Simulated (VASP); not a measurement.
# YVO4 (I4_1/amd) in VASP: a series of runs

The runs below take YVO4 through single point, with LDA, PBEsol.

Everything below comes from runs of VASP 6.6.1. Logs are shortened: lines on timing, memory, paths and dates and some standing lists are left out, and cuts for length are marked.

## Step 1: The cell of the first run

It takes space group I4_1/amd (No. 141, tetragonal). The conventional cell has a = 7.036 Å, b = 7.036 Å, c = 6.185 Å, α = 90.00°, β = 90.00°, γ = 90.00°. Y (site symmetry -4m2) has 8 O at 2.26 to 2.39 Å and 2 V at 3.09 Å within 3.1 Å. Within 2.3 Å of V (site symmetry -4m2) lie 4 O at 1.69 Å. O (site symmetry m) has 1 V at 1.69 Å and 1 Y at 2.26 Å within 2.3 Å.

## Step 2: Single point, LDA, collinear spin, ferromagnetic start

Contents of INCAR:

```
PREC = Accurate
ENCUT = 520
EDIFF = 1E-6
ISMEAR = -1
SIGMA = 0.05
LREAL = F
LASPH = T
NELM = 150
ALGO = Normal
ISIF = 2
LWAVE = F
LCHARG = F
ISPIN = 2
MAGMOM = 0 0 2 2 0 0 0 0 0 0 0 0
LORBIT = 11
LMAXMIX = 4
GGA = CA
NBANDS = 64
KPAR = 4
```

Contents of KPOINTS:

```
Automatic mesh
0
Gamma
  6 6 6
```

Contents of POSCAR:

```
YVO4
1.0
   -3.5177748311      3.5177748311      3.0926887732
    3.5177748311     -3.5177748311      3.0926887732
    3.5177748311      3.5177748311     -3.0926887732
Y V O
2 2 8
Direct
    0.7500000000      0.2500000000      0.5000000000
    0.0000000000      0.0000000000      0.0000000000
    0.5000000000      0.5000000000      0.0000000000
    0.2500000000      0.7500000000      0.5000000000
    0.5097932149      0.3247218261      0.1850713888
    0.0747218261      0.3896504373      0.3149286112
    0.1396504373      0.3247218261      0.8149286112
    0.0747218261      0.7597932149      0.6850713888
    0.2402067851      0.9252781739      0.3149286112
    0.6752781739      0.4902067851      0.8149286112
    0.6103495627      0.9252781739      0.6850713888
    0.6752781739      0.8603495627      0.1850713888
```

Potentials or basis: VASP PAW LDA potentials, release 64 (Y_sv, V_sv, O).

Run with:

```bash
> cat potpaw_LDA.64/Y_sv/POTCAR potpaw_LDA.64/V_sv/POTCAR potpaw_LDA.64/O/POTCAR > POTCAR
> mpirun -np 4 vasp_std > vasp.out
```

OUTCAR:

```text
PREC = Accurate
   ENCUT = 520
   EDIFF = 1E-6
   ISMEAR = -1
   LREAL = F
   LASPH = T
   NELM = 150
   ISIF = 2
   ISPIN = 2
   LORBIT = 11
   GGA = CA

 ion  position               nearest neighbor table
   1  0.750  0.250  0.500-   7 2.26  12 2.26  10 2.26   5 2.26  11 2.39   6 2.39   8 2.39   9 2.39
                             4 3.09   4 3.09   2 3.84   2 3.84   2 3.84   2 3.84
   2  0.000  0.000  0.000-   6 2.26  11 2.26   9 2.26   8 2.26   7 2.39  12 2.39   5 2.39  10 2.39
                             3 3.09   3 3.09   1 3.84   1 3.84   1 3.84   1 3.84
   3  0.500  0.500  0.000-   5 1.69  10 1.69   7 1.69  12 1.69   2 3.09   2 3.09
   4  0.250  0.750  0.500-   8 1.69   9 1.69   6 1.69  11 1.69   1 3.09   1 3.09
   5  0.510  0.325  0.185-   3 1.69   1 2.26   2 2.39
   6  0.075  0.390  0.315-   4 1.69   2 2.26   1 2.39
   7  0.140  0.325  0.815-   3 1.69   1 2.26   2 2.39
   8  0.075  0.760  0.685-   4 1.69   2 2.26   1 2.39
   9  0.240  0.925  0.315-   4 1.69   2 2.26   1 2.39
  10  0.675  0.490  0.815-   3 1.69   1 2.26   2 2.39
  11  0.610  0.925  0.685-   4 1.69   2 2.26   1 2.39
  12  0.675  0.860  0.185-   3 1.69   1 2.26   2 2.39

  LATTYP: Found a body centered tetragonal cell.
 ALAT       =     7.0355496622
 C/A-ratio  =     0.8791605267

  Lattice vectors:

 A1 = (  -3.5177748311,   3.5177748311,   3.0926887732)
 A2 = (   3.5177748311,  -3.5177748311,   3.0926887732)
 A3 = (   3.5177748311,   3.5177748311,  -3.0926887732)

Analysis of symmetry for initial positions (statically):
=====================================================================
 Subroutine PRICEL returns:
 Original cell was already a primitive cell.

 Routine SETGRP: Setting up the symmetry group for a
 body centered tetragonal supercell.

 Subroutine GETGRP returns: Found 16 space group operations
 (whereof  8 operations were pure point group operations)
 out of a pool of 16 trial point group operations.

The static configuration has the point symmetry D_2d.
 The point group associated with its full space group is D_4h.

Analysis of symmetry for dynamics (positions and initial velocities):
=====================================================================
 Subroutine PRICEL returns:
 Original cell was already a primitive cell.

 Routine SETGRP: Setting up the symmetry group for a
 body centered tetragonal supercell.

 Subroutine GETGRP returns: Found 16 space group operations
 (whereof  8 operations were pure point group operations)
 out of a pool of 16 trial point group operations.

The dynamic configuration has the point symmetry D_2d.
 The point group associated with its full space group is D_4h.

Analysis of structural, dynamic, and magnetic symmetry:
=====================================================================
 Subroutine PRICEL returns:
 Original cell was already a primitive cell.

 Routine SETGRP: Setting up the symmetry group for a
 body centered tetragonal supercell.

 Subroutine GETGRP returns: Found 16 space group operations
 (whereof  8 operations were pure point group operations)
 out of a pool of 16 trial point group operations.

The overall configuration has the point symmetry D_2d.
 The point group associated with its full space group is D_4h.

 Subroutine INISYM returns: Found 16 space group operations
 (whereof  8 operations are pure point group operations),
 and found     1 'primitive' translations

----------------------------------------------------------------------------------------

                                     Primitive cell

  volume of cell :     153.0849

  direct lattice vectors                    reciprocal lattice vectors
    -3.517774831  3.517774831  3.092688773     0.000000000  0.142135305  0.161671619
     3.517774831 -3.517774831  3.092688773     0.142135305  0.000000000  0.161671619
     3.517774831  3.517774831 -3.092688773     0.142135305  0.142135305  0.000000000

  length of vectors
     5.857832651  5.857832651  5.857832651     0.215267641  0.215267641  0.201009677

  position of ions in fractional coordinates (direct lattice)
     0.750000000  0.250000000  0.500000000
     0.000000000  0.000000000  0.000000000
     0.500000000  0.500000000  0.000000000
     0.250000000  0.750000000  0.500000000
     0.509793215  0.324721826  0.185071389
     0.074721826  0.389650437  0.314928611
     0.139650437  0.324721826  0.814928611
     0.074721826  0.759793215  0.685071389
     0.240206785  0.925278174  0.314928611
     0.675278174  0.490206785  0.814928611
     0.610349563  0.925278174  0.685071389
     0.675278174  0.860349563  0.185071389

  ion indices of the primitive-cell ions
   primitive index   ion index
                 1           1
                 2           2
                 3           3
                 4           4
                 5           5
                 6           6
                 7           7
                 8           8
[... 57 lines left out ...]
 [... further k-points ...]
   k-points           NKPTS =     30   k-points in BZ     NKDIM =     30   number of bands    NBANDS=     64
   number of dos      NEDOS =    301   number of ions     NIONS =     12
   total plane-waves  NPLWV = 110592
   dimension x,y,z NGX =    48 NGY =   48 NGZ =   48
   dimension x,y,z NGXF=    96 NGYF=   96 NGZF=   96
   ions per type =               2   2   8
   NGX,Y,Z   is equivalent  to a cutoff of  13.62, 13.62, 13.62 a.u.
   NGXF,Y,Z  is equivalent  to a cutoff of  27.24, 27.24, 27.24 a.u.
 SYSTEM =  unknown system
   PREC   = accura    normal or accurate (medium, high low for compatibility)
   ISTART =      0    job   : 0-new  1-cont  2-samecut
   ICHARG =      2    charge: 1-file 2-atom 10-const
   ISPIN  =      2    spin polarized calculation?
   LNONCOLLINEAR =      F non collinear calculations
   LSORBIT =      F    spin-orbit coupling
   LASPH  =      T    aspherical Exc in radial PAW
   ENCUT  =  520.0 eV  38.22 Ry    6.18 a.u.  10.89 10.89 10.89*2*pi/ulx,y,z
   NELM   =    150;   NELMIN=  2; NELMDL= -5     # of ELM steps
   EDIFF  = 0.1E-05   stopping-criterion for ELM
   LREAL  =      F    real-space projection
   EDIFFG = 0.1E-04   stopping-criterion for IOM
   NSW    =      0    number of steps for IOM
   IBRION =     -1    ionic relax: 0-MD 1-quasi-New 2-CG
   NFREE  =      0    steps in history (QN), initial steepest desc. (CG)
   ISIF   =      2    stress and relaxation
   ISYM   =      2    0-nonsym 1-usesym 2-fastsym
   POTIM  = 0.5000    time-step for ionic-motion
   TEBEG  =    0.0;   TEEND  =   0.0 temperature during run
   PSTRESS=    0.0 pullay stress
   NELECT =      96.0000    total number of electrons
   NUPDOWN=      -1.0000    fix difference up-down
   EMIN   =  10.00;   EMAX   =-10.00  energy-range for DOS
   EFERMI =   0.00;   METHOD = LEGACY
   ISMEAR =    -1;   SIGMA  =   0.05  broadening in eV -4-tet -1-fermi 0-gaus
   EFERMI_NEDOS =   21; number of points for ismear=-14 and -15
   IALGO  =     38    algorithm
   IMIX   =      4    mixing-type and parameters
     AMIX     =   0.40;   BMIX     =  1.00
     AMIX_MAG =   1.60;   BMIX_MAG =  1.00
  volume/ion in A,a.u.               =      12.76        86.09
  Fermi-wavevector in a.u.,A,eV,Ry     =   1.401268  2.648012 26.715740  1.963551
  Thomas-Fermi vector in A             =   2.524146
   LORBIT       =     11    0 simple, 1 ext, 2 COOP (PROOUT), +10 PAW based schemes
   GGA     = CA    functional components
   LHFCALC =     F    Hartree Fock is set to
   AEXX    =    0.0000 exact exchange contribution
   IVDW    =     0    specifies the selected vdW correction
   LEPSILON=     F    determine dielectric tensor
   LRPA    =     F    only Hartree local field effects (RPA)
 spin polarized calculation
  energy-cutoff  :      520.00
  volume of cell :      153.08
 maximum number of plane-waves:      4159
 NGX is ok and might be reduce to    48
   NGX = 21   NGY = 21   NGZ = 21

 number of electron      96.0000000 magnetization       0.0000121

 number of electron      96.0000000 magnetization      -0.0000015

 Free energy of the ion-electron system (eV)
  ---------------------------------------------------
  ext. energy  EPLUGINS =         0.00000000
  ---------------------------------------------------
  free energy    TOTEN  =      -116.47740381 eV

  energy without entropy =     -116.47740381  energy(sigma->0) =     -116.47740381

 E-fermi :   2.5336     XC(G=0): -10.9917

 val. band max:        1.3544365655   @ k =   0.0000   0.0000   0.0000
 cond. band min:       4.2653602020   @ k =   0.0000   0.0000   0.0000
 fundamental gap:      2.9109236365
 Fermi energy:         2.5336047107

 spin component 1

 k-point     1 :       0.0000    0.0000    0.0000
  band No.  band energies     occupation
      1     -61.3568      1.00000
      2     -61.3560      1.00000
      3     -37.7517      1.00000
      4     -37.7194      1.00000
      5     -35.9373      1.00000
      6     -35.9371      1.00000
[... 1501 lines left out ...]
     59       8.7910      0.00000
     60       8.8437      0.00000

 [... further k-points ...]

 spin component 2

 k-point     1 :       0.0000    0.0000    0.0000
  band No.  band energies     occupation
      1     -61.3568      1.00000
      2     -61.3560      1.00000
      3     -37.7517      1.00000
      4     -37.7194      1.00000
      5     -35.9373      1.00000
      6     -35.9371      1.00000
[... 1501 lines left out ...]
     59       8.7910      0.00000
     60       8.8437      0.00000

 [... further k-points ...]

 [bands above 60 left out]

------------------------ aborting loop because EDIFF is reached ----------------------------------------

  FORCE on cell =-STRESS in cart. coord.  units (eV):
  Direction    XX          YY          ZZ          XY          YZ          ZX
  --------------------------------------------------------------------------------------
  -------------------------------------------------------------------------------------
  Total        1.1212712      1.1212712      1.6649708      0.0000000      0.0000000      0.0000000
  in kB       11.7351590     11.7351590     17.4254869      0.0000000      0.0000000      0.0000000
  external PRESSURE =      13.6319350 kB  Pullay stress =       0.0000000 kB

 VOLUME and BASIS-vectors are now :
 -----------------------------------------------------------------------------
  energy-cutoff  :      520.00
  volume of cell :      153.08
      direct lattice vectors                 reciprocal lattice vectors
    -3.517774831  3.517774831  3.092688773     0.000000000  0.142135305  0.161671619
     3.517774831 -3.517774831  3.092688773     0.142135305  0.000000000  0.161671619
     3.517774831  3.517774831 -3.092688773     0.142135305  0.142135305  0.000000000

 POSITION                                       TOTAL-FORCE (eV/Angst)
 -----------------------------------------------------------------------------------
      0.00000      3.51777      1.54634        -0.000000      0.000000      0.000000
      0.00000      0.00000      0.00000        -0.000000      0.000000      0.000000
      0.00000      0.00000      3.09269        -0.000000      0.000000      0.000000
      3.51777      0.00000      1.54634        -0.000000      0.000000      0.000000
     -0.00000      1.30208      2.00853        -0.000000      0.213986     -0.167154
      2.21570      0.00000      0.46218        -0.213986      0.000000     -0.167154
      3.51777      2.21570     -1.08416        -0.000000     -0.213986     -0.167154
      4.81985      0.00000      0.46218         0.213986      0.000000     -0.167154
      3.51777     -1.30208      2.63051        -0.000000     -0.213986      0.167154
      2.21570      3.51777      1.08416        -0.213986      0.000000      0.167154
      3.51777      1.30208      2.63051        -0.000000      0.213986      0.167154
      1.30208     -0.00000      4.17685         0.213986      0.000000      0.167154
 -----------------------------------------------------------------------------------
    total drift:                                0.000000     -0.000000      0.000000

  FREE ENERGIE OF THE ION-ELECTRON SYSTEM (eV)
  ---------------------------------------------------
  free  energy   TOTEN  =      -116.4774038103 eV

  energy  without entropy=     -116.4774038103  energy(sigma->0) =     -116.47740381

 total charge

# of ion       s       p       d       f       tot
--------------------------------------------------
    1        2.164   6.490   0.991   0.155   9.799
    2        2.164   6.490   0.991   0.155   9.799
    3        2.438   6.489   3.393   0.000  12.320
    4        2.438   6.489   3.393   0.000  12.320
    5        1.568   3.464   0.000   0.000   5.032
    6        1.568   3.464   0.000   0.000   5.032
    7        1.568   3.464   0.000   0.000   5.032
    8        1.568   3.464   0.000   0.000   5.032
    9        1.568   3.464   0.000   0.000   5.032
   10        1.568   3.464   0.000   0.000   5.032
   11        1.568   3.464   0.000   0.000   5.032
   12        1.568   3.464   0.000   0.000   5.032
--------------------------------------------------
tot         21.749  53.670   8.768   0.310  84.497

 magnetization (x)

# of ion       s       p       d       f       tot
--------------------------------------------------
    1       -0.000   0.000   0.000   0.000   0.000
    2       -0.000   0.000   0.000   0.000   0.000
    3        0.000   0.000   0.000   0.000   0.000
    4        0.000   0.000   0.000   0.000   0.000
    5       -0.000  -0.000   0.000   0.000  -0.000
    6       -0.000  -0.000   0.000   0.000  -0.000
    7       -0.000  -0.000   0.000   0.000  -0.000
    8       -0.000  -0.000   0.000   0.000  -0.000
    9       -0.000  -0.000   0.000   0.000  -0.000
   10       -0.000  -0.000   0.000   0.000  -0.000
   11       -0.000  -0.000   0.000   0.000  -0.000
   12       -0.000  -0.000   0.000   0.000  -0.000
--------------------------------------------------
tot         -0.000  -0.000   0.000   0.000   0.000
```

Wall time 5.7 min (4 MPI ranks of Intel Xeon Platinum 8259CL at 2.50GHz (Skylake/Cascade Lake), shared host); peak memory 0.58 GiB.

What came out:

```
Free energy                                           : -116.4774 eV
Pressure                                              : 1.4 GPa
Largest force                                         : 0.272 eV/Å
Band gap on the k mesh                                : 2.91 eV
Net moment                                            : 0.00 μB per cell
Valence electrons inside the program's atomic spheres : Y 9.80; V 12.32; O 5.03
```

Forces in eV/Å, atoms in the order of the input:
```
Y    0.000  0.000  0.000
Y    0.000  0.000  0.000
V    0.000  0.000  0.000
V    0.000  0.000  0.000
O    0.000  0.214 -0.167
O   -0.214  0.000 -0.167
O    0.000 -0.214 -0.167
O    0.214  0.000 -0.167
O    0.000 -0.214  0.167
O   -0.214  0.000  0.167
O    0.000  0.214  0.167
O    0.214  0.000  0.167
```

Caveat: the moments typed at the start vanished in this run.

## Step 3: Single point, PBEsol, collinear spin, ferromagnetic start

This run uses another cell than the first one, of 13.14 Å³/atom.

Contents of INCAR:

```
SYSTEM = YVO4
PREC = Accurate
ENCUT = 520
EDIFF = 1E-6
ISMEAR = -1
SIGMA = 0.05
LREAL = .FALSE.
LASPH = .TRUE.
NELM = 150
ALGO = Normal
ISIF = 2
LWAVE = .FALSE.
LCHARG = .FALSE.
ISPIN = 2
MAGMOM = 0 0 2 2 0 0 0 0 0 0 0 0
LORBIT = 11
LMAXMIX = 4
GGA = PS
NBANDS = 64
KPAR = 4
```

Contents of KPOINTS:

```
Automatic mesh
0
G
  6 6 6
  0 0 0
```

Contents of POSCAR:

```
YVO4
1.0
   -3.5542278373      3.5542278373      3.1196859432
    3.5542278373     -3.5542278373      3.1196859432
    3.5542278373      3.5542278373     -3.1196859432
Y V O
2 2 8
Direct
    0.7500000000      0.2500000000      0.5000000000
    0.0000000000      0.0000000000      0.0000000000
    0.5000000000      0.5000000000      0.0000000000
    0.2500000000      0.7500000000      0.5000000000
    0.5098204243      0.3252038975      0.1846165267
    0.0752038975      0.3905873708      0.3153834733
    0.1405873708      0.3252038975      0.8153834733
    0.0752038975      0.7598204243      0.6846165267
    0.2401795757      0.9247961025      0.3153834733
    0.6747961025      0.4901795757      0.8153834733
    0.6094126292      0.9247961025      0.6846165267
    0.6747961025      0.8594126292      0.1846165267
```

Potentials or basis: VASP PAW PBE potentials, release 64 (Y_sv, V_sv, O).

Run with:

```bash
> cat potpaw_PBE.64/Y_sv/POTCAR potpaw_PBE.64/V_sv/POTCAR potpaw_PBE.64/O/POTCAR > POTCAR
> mpirun -np 4 vasp_std > vasp.out
```

It took 4.4 min on 4 MPI ranks of Intel Xeon Platinum 8375C at 2.90GHz (Ice Lake), shared host; peak memory 0.72 GiB.

It converged, with:

| Quantity | Value |
| --- | --- |
| Free energy | -111.5533 eV |
| Pressure | 0.5 GPa |
| Largest force | 0.145 eV/Å |
| Band gap on the k mesh | 2.91 eV |
| Net moment | 0.00 μB per cell |
| Valence electrons inside the program's atomic spheres | Y 9.66; V 12.24; O 5.03 |

Forces in eV/Å, atoms in the order of the input:
```
Y    0.000  0.000  0.000
Y    0.000  0.000  0.000
V    0.000  0.000  0.000
V    0.000  0.000  0.000
O    0.000  0.115 -0.088
O   -0.115  0.000 -0.088
O    0.000 -0.115 -0.088
O    0.115  0.000 -0.088
O    0.000 -0.115  0.088
O   -0.115  0.000  0.088
O    0.000  0.115  0.088
O    0.115  0.000  0.088
```

Stress tensor (GPa, compression positive):
```
0.43 0.00 0.00
0.00 0.43 0.00
0.00 0.00 0.75
```

Levels at points of the mesh, in eV from the valence-band top:
Spin up:
```tsv
k point	band 45	band 46	band 47	band 48	band 49	band 50	band 51	band 52
(0.00, 0.00, 0.00)	-0.40	-0.40	-0.40	0.00	2.91	3.65	3.87	3.93
(0.50, 0.00, 0.00)	-0.89	-0.78	-0.15	-0.15	3.68	3.78	3.79	3.83
(0.50, 0.50, 0.00)	-0.79	-0.79	-0.37	-0.37	3.62	3.62	3.80	3.80
(0.50, 0.50, 0.50)	-0.83	-0.83	-0.56	-0.56	3.68	3.68	3.98	3.98
```
Spin down:
| k point | band 44 | band 45 | band 46 | band 47 | band 48 | band 49 | band 50 | band 51 | band 52 | band 53 |
| --- | --- | --- | --- | --- | --- | --- | --- | --- | --- | --- |
| (0.00, 0.00, 0.00) | -0.40 | -0.40 | -0.40 | -0.40 | 0.00 | 2.91 | 3.65 | 3.87 | 3.93 | 4.24 |
| (0.50, 0.00, 0.00) | -1.06 | -0.89 | -0.78 | -0.15 | -0.15 | 3.68 | 3.78 | 3.79 | 3.83 | 4.60 |
| (0.50, 0.50, 0.00) | -0.89 | -0.79 | -0.79 | -0.37 | -0.37 | 3.62 | 3.62 | 3.80 | 3.80 | 4.73 |
| (0.50, 0.50, 0.50) | -0.90 | -0.83 | -0.83 | -0.56 | -0.56 | 3.68 | 3.68 | 3.98 | 3.98 | 4.80 |

Caveat: the moments typed at the start vanished in this run; the PAW data sets were made with another functional, which shifts forces and pressure a little. A k mesh can miss the band edges.
